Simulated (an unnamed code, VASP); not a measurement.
**TiO2 (Rutile) in two plane-wave programs**

Aim: how closely do two programs agree when they are given the same cell, functional and k mesh? The cell is taken from a series of VASP runs on this material, whose earlier steps may have relaxed, scaled or displaced it; both programs get it as it stands.

Main program and level: unnamed code; plane waves, with VASP 6.6.1 beside it; band structure at PBE, band structure at r2SCAN and band structure at LDA, DFT+U.

## Step 1: Set-up

The structure is tetragonal, space group P4_2/mnm (No. 136). Conventional cell: a = 4.592 Å, b = 4.592 Å, c = 2.957 Å, α = 90.00°, β = 90.00°, γ = 90.00°. Ti has 6 O at 1.95 to 1.98 Å nearest. Nearest to O lie 3 Ti at 1.95 to 1.98 Å. Farther neighbours and most contacts between anions are not listed.

## Step 2: VASP: band structure, PBE

Levels along a path test the potential and the projectors away from the mesh points.

Lines of VASP's logs that name or quote its potential files are left out.

INCAR reads:

```
SYSTEM = TiO2
PREC = Accurate
ENCUT = 460
EDIFF = 1E-06
NELM = 100
ISMEAR = 0
SIGMA = 0.03
LREAL = .FALSE.
ALGO = Normal
GGA = PE
NBANDS = 40
LORBIT = 11
LWAVE = .FALSE.
LCHARG = .FALSE.
KPAR = 8
LASPH = .TRUE.
```

POSCAR reads:

```
TiO2
1.0
    4.5922000000      0.0000000000      0.0000000000
    0.0000000000      4.5922000000      0.0000000000
    0.0000000000      0.0000000000      2.9574000000
Ti O
2 4
Direct
    0.5000000000      0.5000000000      0.5000000000
    0.0000000000      0.0000000000      0.0000000000
    0.8049600000      0.1950400000      0.5000000000
    0.6950400000      0.6950400000      0.0000000000
    0.1950400000      0.8049600000      0.5000000000
    0.3049600000      0.3049600000      0.0000000000
```

KPOINTS reads:

```
Automatic mesh
0
Gamma
6 6 8
0 0 0
```

KPOINTS_OPT reads:

```
Line mode
8
Line-mode
Reciprocal
  0.00000000   0.00000000   0.00000000 GAMMA
  0.00000000   0.50000000   0.00000000 X

  0.00000000   0.50000000   0.00000000 X
  0.50000000   0.50000000   0.00000000 M

  0.50000000   0.50000000   0.00000000 M
  0.00000000   0.00000000   0.00000000 GAMMA

  0.00000000   0.00000000   0.00000000 GAMMA
  0.00000000   0.00000000   0.50000000 Z

  0.00000000   0.00000000   0.50000000 Z
  0.00000000   0.50000000   0.50000000 R

  0.00000000   0.50000000   0.50000000 R
  0.50000000   0.50000000   0.50000000 A

  0.50000000   0.50000000   0.50000000 A
  0.00000000   0.00000000   0.50000000 Z

  0.00000000   0.50000000   0.00000000 X
  0.00000000   0.50000000   0.50000000 R

  0.50000000   0.50000000   0.00000000 M
  0.50000000   0.50000000   0.50000000 A
```

The projector-augmented-wave data sets are Ti_sv and O (PBE family, release 64).

The run is started by

```console
$ mpirun -np 8 vasp_std
```

Numbers of over 12 decimals in the logs are rounded to 6 here.

What it wrote:

```text
[banner, memory and clock lines left out]
running    8 mpi-ranks, on    1 nodes
 distrk:  each k-point on    1 cores,    8 groups
 distr:  one band on    1 cores,    1 groups

 POSCAR found type information on POSCAR TiO
 POSCAR found :  2 types and       6 ions
|                                                                             |
|           W    W    AA    RRRRR   N    N  II  N    N   GGGG   !!!           |
|           W    W   A  A   R    R  NN   N  II  NN   N  G    G  !!!           |
|           W    W  A    A  R    R  N N  N  II  N N  N  G       !!!           |
|           W WW W  AAAAAA  RRRRR   N  N N  II  N  N N  G  GGG   !            |
|           WW  WW  A    A  R   R   N   NN  II  N   NN  G    G                |
|           W    W  A    A  R    R  N    N  II  N    N   GGGG   !!!           |
|                                                                             |
|     For optimal performance we recommend to set                             |
|       NCORE = 2 up to number-of-cores-per-socket                            |
|     NCORE specifies how many cores store one orbital (NPAR=cpu/NCORE).      |
|     This setting can greatly improve the performance of VASP for DFT.       |
|     The default, NCORE=1 might be grossly inefficient on modern             |
|     multi-core architectures or massively parallel machines. Do your        |
|     Unfortunately you need to use the default for GW and RPA                |
|     calculations (for HF NCORE is supported but not extensively tested      |
|     yet).                                                                   |
|                                                                             |

 LDA part: xc-table for (Slater+PW92), standard interpolation
 POSCAR, INCAR and KPOINTS ok, starting setup
 FFT: planning ... GRIDC
 FFT: planning ... GRID_SOFT
 FFT: planning ... GRID
 WAVECAR not read
 entering main loop
       N       E                     dE             d eps       ncg     rms          rms(c)
DAV:   1     0.591382849575E+03    0.59138E+03   -0.21451E+04  4008   0.131E+03
DAV:   2     0.595790630410E+01   -0.58542E+03   -0.53031E+03  4240   0.421E+02
DAV:   3    -0.668601136321E+02   -0.72818E+02   -0.71496E+02  5296   0.150E+02
DAV:   4    -0.709826174535E+02   -0.41225E+01   -0.41052E+01  5688   0.309E+01
DAV:   5    -0.711082825548E+02   -0.12567E+00   -0.12566E+00  4976   0.413E+00    0.315E+01
DAV:   6    -0.543517055300E+02    0.16757E+02   -0.38610E+01  5232   0.728E+01    0.116E+01
DAV:   7    -0.539246492810E+02    0.42706E+00   -0.72598E+00  4632   0.269E+01    0.958E+00
DAV:   8    -0.538277302706E+02    0.96919E-01   -0.39243E-01  4888   0.411E+00    0.765E+00
DAV:   9    -0.539058651339E+02   -0.78135E-01   -0.75608E-01  5768   0.122E+01    0.454E+00
DAV:  10    -0.537043623728E+02    0.20150E+00   -0.20273E-01  5096   0.452E+00    0.204E+00
DAV:  11    -0.536571874422E+02    0.47175E-01   -0.96354E-02  5728   0.341E+00    0.795E-01
DAV:  12    -0.536539458069E+02    0.32416E-02   -0.13479E-02  4368   0.835E-01    0.519E-01
DAV:  13    -0.536534878309E+02    0.45798E-03   -0.14004E-03  4744   0.346E-01    0.261E-01
DAV:  14    -0.536530063769E+02    0.48145E-03   -0.11808E-03  4504   0.187E-01    0.564E-02
DAV:  15    -0.536529878231E+02    0.18554E-04   -0.57949E-05  5384   0.432E-02    0.466E-02
DAV:  16    -0.536529620609E+02    0.25762E-04   -0.15782E-05  5800   0.549E-02    0.107E-02
DAV:  17    -0.536529606624E+02    0.13984E-05   -0.36310E-06  4672   0.171E-02    0.546E-03
DAV:  18    -0.536529605058E+02    0.15666E-06   -0.10725E-06  2688   0.764E-03
   1 F= -.53652961E+02 E0= -.53652961E+02  d E =-.694922E-59
 Start KPOINTS_OPT (optional k-point list driver)
k-point batch [1-50\72]
       N       E                     dE             ncg
DAV:   1     0.812641868960E+03   -0.54633E+05     4000
DAV:   2    -0.262695040196E+05   -0.27082E+05     4240
DAV:   3    -0.295940566651E+05   -0.33246E+04     5296
DAV:   4    -0.298096149097E+05   -0.21556E+03     5736
DAV:   5    -0.298159452402E+05   -0.63303E+01     4688
DAV:   6    -0.298160587050E+05   -0.11346E+00     5304
DAV:   7    -0.298160619561E+05   -0.32511E-02     4760
DAV:   8    -0.298160620817E+05   -0.12562E-03     4104
DAV:   9    -0.298160620870E+05   -0.53243E-05     2928
DAV:  10    -0.298160620875E+05   -0.41912E-06     2728
k-point batch [51-72\72]
       N       E                     dE             ncg
DAV:   1     0.401467526802E+05   -0.32727E+05     1760
DAV:   2     0.282062635087E+05   -0.11940E+05     1880
DAV:   3     0.267241050126E+05   -0.14822E+04     2296
DAV:   4     0.266260030558E+05   -0.98102E+02     2568
DAV:   5     0.266229487499E+05   -0.30543E+01     2080
DAV:   6     0.266228946316E+05   -0.54118E-01     2368
DAV:   7     0.266228939358E+05   -0.69582E-03     2080
DAV:   8     0.266228939261E+05   -0.96929E-05     1840
DAV:   9     0.266228939259E+05   -0.16974E-06     1200
```

OUTCAR, selected parts (step 2):

```text
ion  position               nearest neighbor table
   1  0.500  0.500  0.500-   4 1.95   6 1.95   4 1.95   6 1.95   5 1.98   3 1.98
   2  0.000  0.000  0.000-   3 1.95   5 1.95   3 1.95   5 1.95   4 1.98   6 1.98
   3  0.805  0.195  0.500-   2 1.95   2 1.95   1 1.98
   4  0.695  0.695  0.000-   1 1.95   1 1.95   2 1.98
   5  0.195  0.805  0.500-   2 1.95   2 1.95   1 1.98
   6  0.305  0.305  0.000-   1 1.95   1 1.95   2 1.98

  LATTYP: Found a simple tetragonal cell.
 ALAT       =     4.5922000000
 C/A-ratio  =     0.6440050520

 Subroutine GETGRP returns: Found 16 space group operations
 (whereof  8 operations were pure point group operations)

The static configuration has the point symmetry D_2h.
 The point group associated with its full space group is D_4h.

 Found     50 irreducible k-points:

   k-points           NKPTS =     50   k-points in BZ     NKDIM =     50   number of bands    NBANDS=     40

   dimension x,y,z NGX =    32 NGY =   32 NGZ =   24
   dimension x,y,z NGXF=    64 NGYF=   64 NGZF=   48

   ENCUT  =  460.0 eV  33.81 Ry    5.81 a.u.   8.03  8.03  5.17*2*pi/ulx,y,z

   NELECT =      48.0000    total number of electrons

 k-points in reciprocal lattice and weights: Automatic mesh
   0.00000000  0.00000000  0.00000000       0.003
   0.16666667  0.00000000  0.00000000       0.014
   0.33333333  0.00000000  0.00000000       0.014
   0.50000000  0.00000000  0.00000000       0.007
   0.16666667  0.16666667  0.00000000       0.014
   0.33333333  0.16666667  0.00000000       0.028
   0.50000000  0.16666667  0.00000000       0.014
   0.33333333  0.33333333  0.00000000       0.014
   0.50000000  0.33333333  0.00000000       0.014
[...]
0.50000000  0.33333333  0.50000000       0.014
   0.50000000  0.50000000  0.50000000       0.003

 average (electrostatic) potential at core
       1 -76.1909       2 -76.1909       3 -69.2964       4 -69.2964       5 -69.2964
       6 -69.2964

 E-fermi :   5.1963

 k-point     1 :       0.0000    0.0000    0.0000
  band No.  band energies     occupation
    ...
     20       2.8759      2.00000
     21       4.1545      2.00000
     22       4.4144      2.00000
     23       4.4144      2.00000
     24       4.8589      2.00000
     25       6.7303      0.00000
     26       7.0401      0.00000
     27       7.2650      0.00000
     28       7.3546      0.00000
     29       7.3546      0.00000
    ...

 k-point     2 :       0.1667    0.0000    0.0000
  band No.  band energies     occupation
    ...
     20       2.8910      2.00000
     21       3.9225      2.00000
     22       3.9781      2.00000
     23       4.1904      2.00000
     24       4.7596      2.00000
     25       6.8830      0.00000
     26       7.2322      0.00000
     27       7.4638      0.00000
     28       7.4642      0.00000
     29       7.5074      0.00000
    ...

 k-point     3 :       0.3333    0.0000    0.0000
  band No.  band energies     occupation
    ...
     20       2.8636      2.00000
     21       2.9803      2.00000
     22       3.5918      2.00000
     23       3.9676      2.00000
     24       4.4577      2.00000
     25       7.1793      0.00000
     26       7.4420      0.00000
     27       7.7079      0.00000
     28       7.7813      0.00000
     29       7.9067      0.00000
    ...

  Total        2.0026189      2.0026189      1.8122796      0.0000000      0.0000000      0.0000000
  in kB       51.4466654     51.4466654     46.5569070      0.0000000      0.0000000      0.0000000
  external PRESSURE =      49.8167459 kB  Pullay stress =       0.0000000 kB

  energy-cutoff  :      460.00
  volume of cell :       62.37
      direct lattice vectors                 reciprocal lattice vectors
     4.592200000  0.000000000  0.000000000     0.217760550  0.000000000  0.000000000
     0.000000000  4.592200000  0.000000000     0.000000000  0.217760550  0.000000000
     0.000000000  0.000000000  2.957400000     0.000000000  0.000000000  0.338134848

 POSITION                                       TOTAL-FORCE (eV/Angst)
 -----------------------------------------------------------------------------------
      2.29610      2.29610      1.47870         0.000000      0.000000     -0.000000
      0.00000      0.00000      0.00000         0.000000      0.000000     -0.000000
      3.69654      0.89566      1.47870        -0.089269      0.089269     -0.000000
      3.19176      3.19176      0.00000         0.089269      0.089269     -0.000000
      0.89566      3.69654      1.47870         0.089269     -0.089269      0.000000
      1.40044      1.40044      0.00000        -0.089269     -0.089269      0.000000
 -----------------------------------------------------------------------------------
    total drift:                                0.000000     -0.000000     -0.000000

  FREE ENERGIE OF THE ION-ELECTRON SYSTEM (eV)
  ---------------------------------------------------
  free  energy   TOTEN  =       -53.6529605058 eV

  energy  without entropy=      -53.6529605058  energy(sigma->0) =      -53.65296051

 total charge
# of ion       s       p       d       tot
------------------------------------------
    1        2.222   6.302   1.719  10.242
    2        2.222   6.302   1.719  10.242
    3        1.581   3.506   0.000   5.086
    4        1.581   3.506   0.000   5.086
    5        1.581   3.506   0.000   5.086
    6        1.581   3.506   0.000   5.086
--------------------------------------------------
tot         10.768  26.626   3.437  40.830

[... 3 further parts left out ...]
```

This run has no spin polarisation, so a moment on Ti, if there is one, isn't seen.

## Step 3: unnamed code: band structure, PBE

The unnamed code runs on its default PAW (the set named soft_2) files.

The same cell, functional, mesh and smearing now go to the unnamed code, which takes its cutoff from its data sets.

input.yaml reads:

```yaml
crystal:
  lattice:
    - [4.5922, 0.0, 0.0]
    - [0.0, 4.5922, 0.0]
    - [0.0, 0.0, 2.9574]
  atoms:
    - { symbol: Ti, position: [0.5, 0.5, 0.5] }
    - { symbol: Ti, position: [0.0, 0.0, 0.0] }
    - { symbol: O, position: [0.80496, 0.19504, 0.5] }
    - { symbol: O, position: [0.69504, 0.69504, 0.0] }
    - { symbol: O, position: [0.19504, 0.80496, 0.5] }
    - { symbol: O, position: [0.30496, 0.30496, 0.0] }
hamiltonian:
  xc: pbe
  pseudopotentials: { kind: paw }
kpoints:
  mp_grid: { grid: [6, 6, 8] }
  band_path:
    path:
      - [0.0, 0.0, 0.0]
      - [0.0, 0.14286, 0.0]
      - [0.0, 0.28571, 0.0]
      - [0.0, 0.5, 0.0]
      - [0.07143, 0.5, 0.0]
      - [0.28571, 0.5, 0.0]
      - [0.42857, 0.5, 0.0]
      - [0.42857, 0.42857, 0.0]
      - [0.28571, 0.28571, 0.0]
      - [0.07143, 0.07143, 0.0]
      - [0.0, 0.0, 0.0]
      - [0.0, 0.0, 0.14286]
      - [0.0, 0.0, 0.35714]
      - [0.0, 0.0, 0.5]
      - [0.0, 0.14286, 0.5]
      - [0.0, 0.28571, 0.5]
      - [0.0, 0.5, 0.5]
      - [0.07143, 0.5, 0.5]
      - [0.28571, 0.5, 0.5]
      - [0.42857, 0.5, 0.5]
      - [0.5, 0.5, 0.5]
      - [0.28571, 0.28571, 0.5]
      - [0.14286, 0.14286, 0.5]
      - [0.0, 0.5, 0.0]
      - [0.0, 0.5, 0.14286]
      - [0.0, 0.5, 0.35714]
      - [0.0, 0.5, 0.5]
      - [0.5, 0.5, 0.14286]
      - [0.5, 0.5, 0.28571]
      - [0.5, 0.5, 0.5]
    npoints: 1
scf:
  occupations: { method: gaussian, width: 0.03 }
  n_extra_bands: 9
output:
  forces: true
  stress: true
  eigenvalues: true
  write_density: true
  write_potential: true
  elf: true
  volumetric_format: npy
```

The run is started by

```console
$ dft run input.yaml --threads 4 --pin off --max-ram 9216MiB --backend cpu --events-out ev --progress --plain --runs-dir out
```

What it wrote:

```text
scf.n_extra_bands = 9 over 24 filled bands (N_el = 48.0): the run solves 33 bands
Engine: dft, x86_64-unknown-linux-gnu
Pseudopotentials: kind: paw
Pseudopotential: Ti, paw, valence charge 12, recommended cutoff 420 eV (normal), Ti.paw
Pseudopotential: O, paw, valence charge 6, recommended cutoff 420 eV (normal), O.paw
Functional definition: PBE
  parameter kappa = 0.804
  parameter beta = 0.066725
  exchange = pbe_x(kappa = kappa, mu = beta*pi^2/3)
  correlation = pbe_c(beta = beta)
Crystal: 6 atoms, lattice volume = 62.367 Å³
Basis set: ecut = 420 eV, 1217 PW (Γ), exchange–correlation on 64×64×40 points (8 copies of the dense FFT grid, shifted against one another)
Bands: 33, of which v1, the nominal top of the filled ones, is band 24 counted from 1 (23 counted from 0)
Symmetry: 16 space group operations
Space group: P42/mnm (ITA 136), of the structure as read, at distance tolerance 4.0e-5 Å
k-points: 50 of 288
Non-local potential: Ti, projectors of the file, l = 0: 3, l = 1: 2, l = 2: 3, l = 3: 1
Non-local potential: O, projectors of the file, l = 0: 2, l = 1: 2, l = 2: 1
PAW form: soft (Blöchl's): semilocal exchange-correlation on the pseudo side does not see the compensation charge
PAW one-centre angular grid: Ti, 590 points (default); XC on 64 Gauss nodes
PAW one-centre angular grid: O, 110 points (default); XC on 64 Gauss nodes
Initial density: superposition of atomic densities (neutral atoms: chi_scale 0, normalization atom), corrected by the library's trained network
Initial wavefunctions: pseudopotential atomic-orbital guess
Functional: x = pbe(κ = 0.804, μ = 0.219515), c = pbe(β = 0.066725)
SCF iter   1: F=—  HF=-7277.277985 eV  |F-HF|=—  |Δ(HF+E_count)|=         —  Δρ=2.16e-3  dr2=1.76e-3  ethr=1.77e-3  ⟨swp⟩=6.2  Hψ=6966  notcnv=0  defer=4
preconditioner: auto → Resta (q_TF=auto, 2.612 Å⁻¹)  ε∞=7.6  [insulator: Δε(μ)=1.877 eV  Ē_g=10.350 eV  σ=0.030 eV  W_gap=1.00  n_scr=18 (ndim 8)  ℏωp=26.6 eV  f_vac=0.017  D(μ)=0.00/eV (n_scr^D=0)  ε∞_Penn≈7.6]
SCF iter   2: F=—  HF=-7277.278742 eV  |F-HF|=—  |Δ(HF+E_count)|=   7.57e-4  Δρ=1.31e-3  dr2=5.68e-4  ethr=3.66e-6  ⟨swp⟩=2.5  Hψ=3094  notcnv=0  defer=35
SCF iter   3: F=—  HF=-7277.278982 eV  |F-HF|=—  |Δ(HF+E_count)|=   2.40e-4  Δρ=6.46e-4  dr2=1.50e-4  ethr=1.18e-6  ⟨swp⟩=2.5  Hψ=2487  notcnv=0  defer=35
SCF iter   4: F=—  HF=-7277.279126 eV  |F-HF|=—  |Δ(HF+E_count)|=   1.44e-4  Δρ=2.27e-4  dr2=2.33e-5  ethr=3.12e-7  ⟨swp⟩=2.5  Hψ=2247  notcnv=0  defer=35
SCF iter   5: F=—  HF=-7277.279120 eV  |F-HF|=—  |Δ(HF+E_count)|=   6.61e-6  Δρ=4.60e-5  dr2=1.33e-6  ethr=4.85e-8  ⟨swp⟩=2.1  Hψ=2147  notcnv=0  defer=35
SCF iter   6: F=-7277.279120 eV  HF=-7277.279120 eV  |F-HF|=3.15e-8  |Δ(HF+E_count)|=   6.17e-7  Δρ=7.86e-6  dr2=5.84e-8  ethr=2.08e-10  ⟨swp⟩=9.7  Hψ=10674  notcnv=0
SCF 1 converged in 6 iterations: F = -7277.279120 eV  dr2 = 5.84e-8
  greatest PAW one-centre occupation: 0.999 electrons in one spin orbital (limit 2), on the Ti atom at site 1 (counted from 0), in its partial waves of l = 0
NSCF: frozen V_eff on 30 k-points
SCF converged after 6 iterations
Free energy (F): -7277.279120 eV
Harris-Foulkes:  -7277.279120 eV  (|F-HF|=3.15e-8)
Internal energy: -7277.279120 eV  (E = F + TS)
E sigma→0 (E₀):  -7277.279120 eV
Fermi energy:    10.097161 eV
--- Per-component energies (eV) ---
  E_band       = -390.223147
  E_kinetic    = 1247.544199
  E_local      = -3084.276872  (includes V_loc(G=0)·N_el)
  E_nonlocal   = 196.440881
  E_hartree    = 1175.042311
  E_xc         = -492.947644
  E_vxc        = -624.336531  (∫ρ·V_xc dr)
  E_paw        = -2721.997264  (= ΣΔE_a)
  E_vpaw       = -475.681568  (= ΣTr[D̂ρ^β])
  E_aug_tail   = 0.010093  (compensation charges beyond the density's cutoff)
  E_ewald      = -3597.094824
  E_smearing   = -0.000000  (= −TS)
  E_closure    = 0.000000  (closes the sum)
  Σ components = -7277.279120   (vs F -7277.279120, Δ=0.00e0)
--- Forces (eV/Å), atoms counted from 1 ---
  atom   1  Ti     0.00000000     0.00000000     0.00000000
  atom   2  Ti     0.00000000    -0.00000000     0.00000000
  atom   3  O     -0.07002784     0.07002784     0.00000000
  atom   4  O      0.07002784     0.07002784     0.00000000
  atom   5  O      0.07002784    -0.07002784     0.00000000
  atom   6  O     -0.07002784    -0.07002784     0.00000000
  max |Σ_I F_I| component: 1.39e-17 eV/Å
--- Stress (GPa, compression-positive) ---
        5.654812       0.000000       0.000000
        0.000000       5.654812       0.000000
        0.000000       0.000000       4.847694
  P = ⅓ Tr σ = 5.3858 GPa (53.858 kbar)
--- Band table (eV; the first three rows and the last of 50) ---
  k-point 0: bands = [... 20 lower, 8.4502, 8.7088, 8.7088, 9.1482, 11.0461, 11.3542, 11.5790, 11.6686, ... 5 higher]
  k-point 1: bands = [... 20 lower, 7.8291, 8.4000, 8.4000, 9.0697, 11.4123, 11.4795, 11.4934, 11.8687, ... 5 higher]
  k-point 2: bands = [... 20 lower, 7.3749, 7.6758, 7.6758, 8.6839, 11.3985, 11.7251, 12.0038, 12.3049, ... 5 higher]
  k-point 49: bands = [... 20 lower, 7.8711, 7.8711, 8.4787, 8.4787, 11.7615, 11.7615, 12.3805, 12.3805, ... 5 higher]
```

Wall time 1.6 s (4 threads of Intel Xeon Platinum 8375C at 2.90GHz (Ice Lake), shared host); peak memory 0.47 GiB; 5.7 s of CPU time.

[end of part 1 of 3]

[Lines on the potential files, build, host, timing and source positions are cut from VASP's logs without a mark.]

[Logs are printed without paths, hosts, clocks, repeated set-up lines and the standing remarks that a program may print on its own settings, such as how far it seeks lower states.]

[Hosts, paths, dates, database ids (printed as entryN), source tags and the programs' standing remarks are cut or masked in the printed files.]
